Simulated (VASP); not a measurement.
# BiClO (P4/nmm) in VASP: settings compared

Aim: see how the results for BiClO move with the level of theory and the settings. Levels: PBEsol, PBE, PBEsol+D4, PBEsol+rVV10. Tasks: relaxation of cell and atoms, single point.

Program: VASP 6.6.1. These are calculated values, not measurements. Logs are shortened: lines on timing, memory, paths and dates and some standing lists are left out, and cuts for length are marked.

### Step 1. The structure

It takes space group P4/nmm (No. 129, tetragonal). Conventional cell: a = 3.886 Å, b = 3.886 Å, c = 7.349 Å, α = 90.00°, β = 90.00°, γ = 90.00°. Around Bi (site symmetry 4mm) lie 4 O at 2.31 Å. Around Cl (site symmetry 4mm) lie 5 Bi at 3.06 to 3.50 Å and 4 O at 3.24 Å and 4 Cl at 3.50 Å. Around O (site symmetry -4m2) lie 4 Bi at 2.31 Å.

### Step 2. Relaxation of cell and atoms, PBEsol

Contents of INCAR:

```
PREC = Accurate
ENCUT = 600
EDIFF = 1E-7
ISMEAR = 0
SIGMA = 0.02
LREAL = False
LASPH = True
NELM = 80
ALGO = Fast
ISIF = 3
LWAVE = False
LCHARG = False
GGA = PS
IBRION = 2
NSW = 60
EDIFFG = -0.01
KPAR = 2
```

Contents of KPOINTS:

```
Automatic mesh
0
Gamma
  6 6 4
```

Contents of POSCAR:

```
BiClO
1.0
    3.8855100000      0.0000000000      0.0000000000
    0.0000000000      3.8855100000      0.0000000000
    0.0000000000      0.0000000000      7.3489000000
Bi Cl O
2 2 2
Direct
    0.0000000000      0.5000000000      0.6709600000
    0.5000000000      0.0000000000      0.3290400000
    0.5000000000      0.0000000000      0.8528000000
    0.0000000000      0.5000000000      0.1472000000
    0.5000000000      0.5000000000      0.5000000000
    0.0000000000      0.0000000000      0.5000000000
```

Potentials or basis: VASP PAW PBE potentials, release 64 (Bi_d, Cl, O).

Command:

```bash
$ cat potpaw_PBE.64/Bi_d/POTCAR potpaw_PBE.64/Cl/POTCAR potpaw_PBE.64/O/POTCAR > POTCAR
$ mpirun -np 2 vasp_std > vasp.out
```

OUTCAR:

```text
PREC = Accurate
   ENCUT = 600
   EDIFF = 1E-7
   ISMEAR = 0
   LREAL = False
   LASPH = True
   NELM = 80
   ISIF = 3
   GGA = PS
   IBRION = 2
   NSW = 60
   EDIFFG = -0.01

 ion  position               nearest neighbor table
   1  0.000  0.500  0.671-   5 2.31   6 2.31   6 2.31   5 2.31   3 3.06   3 3.06   3 3.06   3 3.06
                             2 3.72   2 3.72   2 3.72   2 3.72
   2  0.500  0.000  0.329-   5 2.31   6 2.31   5 2.31   6 2.31   4 3.06   4 3.06   4 3.06   4 3.06
                             1 3.72   1 3.72   1 3.72   1 3.72
   3  0.500  0.000  0.853-   1 3.06   1 3.06   1 3.06   1 3.06
   4  0.000  0.500  0.147-   2 3.06   2 3.06   2 3.06   2 3.06
   5  0.500  0.500  0.500-   1 2.31   2 2.31   2 2.31   1 2.31
   6  0.000  0.000  0.500-   1 2.31   2 2.31   1 2.31   2 2.31

  LATTYP: Found a simple tetragonal cell.
 ALAT       =     3.8855100000
 C/A-ratio  =     1.8913604649

  Lattice vectors:

 A1 = (   3.8855100000,   0.0000000000,   0.0000000000)
 A2 = (   0.0000000000,   3.8855100000,   0.0000000000)
 A3 = (   0.0000000000,   0.0000000000,   7.3489000000)

Analysis of symmetry for initial positions (statically):
=====================================================================
 Subroutine PRICEL returns:
 Original cell was already a primitive cell.

 Routine SETGRP: Setting up the symmetry group for a
 simple tetragonal supercell.

 Subroutine GETGRP returns: Found 16 space group operations
 (whereof  8 operations were pure point group operations)
 out of a pool of 16 trial point group operations.

The static configuration has the point symmetry D_2d.
 The point group associated with its full space group is D_4h.

Analysis of symmetry for dynamics (positions and initial velocities):
=====================================================================
 Subroutine PRICEL returns:
 Original cell was already a primitive cell.

 Routine SETGRP: Setting up the symmetry group for a
 simple tetragonal supercell.

 Subroutine GETGRP returns: Found 16 space group operations
 (whereof  8 operations were pure point group operations)
 out of a pool of 16 trial point group operations.

The dynamic configuration has the point symmetry D_2d.
 The point group associated with its full space group is D_4h.

 Subroutine INISYM returns: Found 16 space group operations
 (whereof  8 operations are pure point group operations),
 and found     1 'primitive' translations

----------------------------------------------------------------------------------------

                                     Primitive cell

  volume of cell :     110.9477

  direct lattice vectors                    reciprocal lattice vectors
     3.885510000  0.000000000  0.000000000     0.257366472  0.000000000  0.000000000
     0.000000000  3.885510000  0.000000000     0.000000000  0.257366472  0.000000000
     0.000000000  0.000000000  7.348900000     0.000000000  0.000000000  0.136074787

  length of vectors
     3.885510000  3.885510000  7.348900000     0.257366472  0.257366472  0.136074787

  position of ions in fractional coordinates (direct lattice)
     0.000000000  0.500000000  0.670960000
     0.500000000  0.000000000  0.329040000
     0.500000000  0.000000000  0.852800000
     0.000000000  0.500000000  0.147200000
     0.500000000  0.500000000  0.500000000
     0.000000000  0.000000000  0.500000000

  ion indices of the primitive-cell ions
   primitive index   ion index
                 1           1
                 2           2
                 3           3
                 4           4
                 5           5
                 6           6

----------------------------------------------------------------------------------------

 KPOINTS: Automatic mesh

Automatic generation of k-mesh.
 Grid dimensions read from file:
 generate k-points for:    6    6    4

 Generating k-lattice:

  Cartesian coordinates                     Fractional coordinates (reciprocal lattice)
     0.042894412  0.000000000  0.000000000     0.166666667  0.000000000  0.000000000
     0.000000000  0.042894412  0.000000000     0.000000000  0.166666667  0.000000000
     0.000000000  0.000000000  0.034018697     0.000000000  0.000000000  0.250000000

  Length of vectors
     0.042894412  0.042894412  0.034018697

  Shift w.r.t. Gamma in fractional coordinates (k-lattice)
     0.000000000  0.000000000  0.000000000

 Subroutine IBZKPT returns following result:
 ===========================================

 Found     30 irreducible k-points:

 Following reciprocal coordinates:
            Coordinates               Weight
  0.000000  0.000000  0.000000      1.000000
  0.166667  0.000000  0.000000      4.000000
  0.333333  0.000000  0.000000      4.000000
  0.500000  0.000000  0.000000      2.000000
  0.166667  0.166667  0.000000      4.000000
  0.333333  0.166667  0.000000      8.000000
[... 16 lines left out ...]
  0.333333  0.000000  0.500000      4.000000
  0.500000  0.000000  0.500000      2.000000
 [... further k-points ...]
   k-points           NKPTS =     30   k-points in BZ     NKDIM =     30   number of bands    NBANDS=     33
   number of dos      NEDOS =    301   number of ions     NIONS =      6
   total plane-waves  NPLWV =  61440
   dimension x,y,z NGX =    32 NGY =   32 NGZ =   60
   dimension x,y,z NGXF=    64 NGYF=   64 NGZF=  120
   ions per type =               2   2   2
   NGX,Y,Z   is equivalent  to a cutoff of  13.69, 13.69, 13.57 a.u.
   NGXF,Y,Z  is equivalent  to a cutoff of  27.38, 27.38, 27.15 a.u.
 SYSTEM =  unknown system
   PREC   = accura    normal or accurate (medium, high low for compatibility)
   ISTART =      0    job   : 0-new  1-cont  2-samecut
   ICHARG =      2    charge: 1-file 2-atom 10-const
   ISPIN  =      1    spin polarized calculation?
   LNONCOLLINEAR =      F non collinear calculations
   LSORBIT =      F    spin-orbit coupling
   LASPH  =      T    aspherical Exc in radial PAW
   ENCUT  =  600.0 eV  44.10 Ry    6.64 a.u.   7.76  7.76 14.68*2*pi/ulx,y,z
   NELM   =     80;   NELMIN=  2; NELMDL= -5     # of ELM steps
   EDIFF  = 0.1E-06   stopping-criterion for ELM
   LREAL  =      F    real-space projection
   EDIFFG = -.1E-01   stopping-criterion for IOM
   NSW    =     60    number of steps for IOM
   IBRION =      2    ionic relax: 0-MD 1-quasi-New 2-CG
   NFREE  =      1    steps in history (QN), initial steepest desc. (CG)
   ISIF   =      3    stress and relaxation
   ISYM   =      2    0-nonsym 1-usesym 2-fastsym
   POTIM  = 0.5000    time-step for ionic-motion
   TEBEG  =    0.0;   TEEND  =   0.0 temperature during run
   PSTRESS=    0.0 pullay stress
   NELECT =      56.0000    total number of electrons
   NUPDOWN=      -1.0000    fix difference up-down
   EMIN   =  10.00;   EMAX   =-10.00  energy-range for DOS
   EFERMI =   0.00;   METHOD = LEGACY
   ISMEAR =     0;   SIGMA  =   0.02  broadening in eV -4-tet -1-fermi 0-gaus
   EFERMI_NEDOS =   21; number of points for ismear=-14 and -15
   IALGO  =     68    algorithm
   IMIX   =      4    mixing-type and parameters
     AMIX     =   0.40;   BMIX     =  1.00
     AMIX_MAG =   1.60;   BMIX_MAG =  1.00
  volume/ion in A,a.u.               =      18.49       124.79
  Fermi-wavevector in a.u.,A,eV,Ry     =   1.303461  2.463184 23.116442  1.699011
  Thomas-Fermi vector in A             =   2.434462
   LORBIT       =      0    0 simple, 1 ext, 2 COOP (PROOUT), +10 PAW based schemes
   GGA     = PS    functional components
   LHFCALC =     F    Hartree Fock is set to
   AEXX    =    0.0000 exact exchange contribution
   IVDW    =     0    specifies the selected vdW correction
   LEPSILON=     F    determine dielectric tensor
   LRPA    =     F    only Hartree local field effects (RPA)
 conjugate gradient relaxation of ions
 non-spin polarized calculation
 RMM-DIIS sequential band-by-band and
 Gauss-broadening in eV      SIGMA  =   0.02
  energy-cutoff  :      600.00
  volume of cell :      110.95
 maximum number of plane-waves:      3733
 NGX is ok and might be reduce to    32
   NGX = 15   NGY = 15   NGZ = 29

--------------------------------------- Ionic step        1  -------------------------------------------

 number of electron      55.9999984 magnetization

 Free energy of the ion-electron system (eV)
  ---------------------------------------------------
  ext. energy  EPLUGINS =         0.00000000
  ---------------------------------------------------
  free energy    TOTEN  =       -30.87140078 eV

  energy without entropy =      -30.87140078  energy(sigma->0) =      -30.87140078

------------------------ aborting loop because EDIFF is reached ----------------------------------------

  FORCE on cell =-STRESS in cart. coord.  units (eV):
  Direction    XX          YY          ZZ          XY          YZ          ZX
  --------------------------------------------------------------------------------------
  -------------------------------------------------------------------------------------
  Total       -0.1373444     -0.1373444      0.0146636      0.0000000     -0.0000000      0.0000000
  in kB       -1.9833676     -1.9833676      0.2117548      0.0000000     -0.0000000      0.0000000
  external PRESSURE =      -1.2516601 kB  Pullay stress =       0.0000000 kB

 VOLUME and BASIS-vectors are now :
 -----------------------------------------------------------------------------
  energy-cutoff  :      600.00
  volume of cell :      110.95
      direct lattice vectors                 reciprocal lattice vectors
     3.885510000  0.000000000  0.000000000     0.257366472  0.000000000  0.000000000
     0.000000000  3.885510000  0.000000000     0.000000000  0.257366472  0.000000000
     0.000000000  0.000000000  7.348900000     0.000000000  0.000000000  0.136074787
[... 201 lines left out ...]
 POSITION                                       TOTAL-FORCE (eV/Angst)
 -----------------------------------------------------------------------------------
      0.00000      1.93987      4.93456        -0.000000     -0.000000      0.000943
      1.93987      3.87975      2.40642        -0.000000      0.000000     -0.000943
      1.93987      3.87975      6.25280        -0.000000      0.000000     -0.010951
      0.00000      1.93987      1.08819        -0.000000     -0.000000      0.010951
      1.93987      1.93987      3.67049         0.000000      0.000000      0.000000
      3.87975     -0.00000      3.67049        -0.000000     -0.000000      0.000000
 -----------------------------------------------------------------------------------
    total drift:                                0.000000      0.000000     -0.000000

  FREE ENERGIE OF THE ION-ELECTRON SYSTEM (eV)
  ---------------------------------------------------
  free  energy   TOTEN  =       -30.8735300072 eV

  energy  without entropy=      -30.8735300072  energy(sigma->0) =      -30.87353001

--------------------------------------- Ionic step        7  -------------------------------------------

 number of electron      55.9999985 magnetization

 Free energy of the ion-electron system (eV)
  ---------------------------------------------------
  ext. energy  EPLUGINS =         0.00000000
  ---------------------------------------------------
  free energy    TOTEN  =       -30.87354818 eV

  energy without entropy =      -30.87354818  energy(sigma->0) =      -30.87354818

 E-fermi :   4.8682     XC(G=0): -10.5710

 val. band max:        4.6964594779   @ k =   0.3333   0.0000   0.5000
 cond. band min:       7.2699879220   @ k =   0.0000   0.0000   0.5000
 fundamental gap:      2.5735284441
 Fermi energy:         4.8682236630

 k-point     1 :       0.0000    0.0000    0.0000
  band No.  band energies     occupation
      1     -17.1069      2.00000
      2     -16.9021      2.00000
      3     -16.9021      2.00000
      4     -16.8991      2.00000
      5     -16.8922      2.00000
      6     -16.8576      2.00000
[... 853 lines left out ...]
     32       9.9926      0.00000
     33      10.3242      0.00000

 [... further k-points ...]
[... 5 lines left out ...]
  --------------------------------------------------------------------------------------
  -------------------------------------------------------------------------------------
  Total        0.0076947      0.0076947      0.0170106      0.0000000     -0.0000000      0.0000000
  in kB        0.1115388      0.1115388      0.2465793      0.0000000     -0.0000000      0.0000000
  external PRESSURE =       0.1565523 kB  Pullay stress =       0.0000000 kB

 VOLUME and BASIS-vectors are now :
 -----------------------------------------------------------------------------
  energy-cutoff  :      600.00
  volume of cell :      110.53
      direct lattice vectors                 reciprocal lattice vectors
     3.881039625  0.000000000  0.000000000     0.257662919  0.000000000  0.000000000
     0.000000000  3.881039625  0.000000000     0.000000000  0.257662919 -0.000000000
     0.000000000  0.000000000  7.338000309     0.000000000 -0.000000000  0.136276909

 POSITION                                       TOTAL-FORCE (eV/Angst)
 -----------------------------------------------------------------------------------
      0.00000      1.94052      4.93248         0.000000      0.000000      0.000594
      1.94052      0.00000      2.40552         0.000000     -0.000000     -0.000594
      1.94052      0.00000      6.24894         0.000000     -0.000000     -0.004641
      0.00000      1.94052      1.08906         0.000000      0.000000      0.004641
      1.94052      1.94052      3.66900        -0.000000      0.000000      0.000000
      0.00000      0.00000      3.66900         0.000000     -0.000000      0.000000
 -----------------------------------------------------------------------------------
    total drift:                                0.000000      0.000000     -0.000000

  FREE ENERGIE OF THE ION-ELECTRON SYSTEM (eV)
  ---------------------------------------------------
  free  energy   TOTEN  =       -30.8735481826 eV

  energy  without entropy=      -30.8735481826  energy(sigma->0) =      -30.87354818

 reached required accuracy - stopping structural energy minimisation
```

It took 2.8 min on 2 MPI ranks of Intel Xeon Platinum 8488C (Sapphire Rapids), shared host; peak memory 0.31 GiB.

Results:

```
Free energy                            : -30.8735 eV
Relaxed volume                         : 18.42 Å³/atom
Relaxed cell                           : a = 3.881 Å, b = 3.881 Å, c = 7.338 Å, α = 90.00°, β = 90.00°, γ = 90.00°
Space group after relaxing (to 0.05 Å) : P4/nmm (No. 129)
Energy gained by relaxing              : 0.4 meV/atom
Ionic steps                            : 7
Pressure after relaxing                : 0.0 GPa
Largest force after relaxing           : 0.005 eV/Å
Band gap on the k mesh                 : 2.57 eV, indirect (least direct gap 2.90 eV)
```

Forces in eV/Å, atoms in the order of the input:
```
Bi   0.000  0.000  0.001
Bi   0.000  0.000 -0.001
Cl   0.000  0.000 -0.005
Cl   0.000  0.000  0.005
O    0.000  0.000  0.000
O    0.000  0.000  0.000
```

Step by step:
```csv
step,energy change (eV),largest force (eV/Å),pressure (GPa),volume (Å³)
1,0.0000,0.1456,-0.13,110.95
2,-0.0018,0.0393,-0.12,110.72
3,-0.0019,0.0270,-0.11,110.64
4,-0.0020,0.0132,0.13,110.40
5,-0.0020,0.0175,0.06,110.47
6,-0.0021,0.0110,0.03,110.50
7,-0.0021,0.0046,0.02,110.53
```

Final structure:
```
CELL_PARAMETERS angstrom
3.88104 0.00000 0.00000
0.00000 3.88104 0.00000
0.00000 0.00000 7.33800
ATOMIC_POSITIONS crystal
Bi 0.00000 0.50000 0.67218
Bi 0.50000 0.00000 0.32782
Cl 0.50000 0.00000 0.85159
Cl 0.00000 0.50000 0.14841
O 0.50000 0.50000 0.50000
O 0.00000 0.00000 0.50000
```

Caveat: the PAW data sets were made with another functional, which shifts forces and pressure a little; spin-orbit coupling is left out, which as a rule narrows the gap of such compounds by several tenths of an eV.

(Continued in part 2 of 2.)
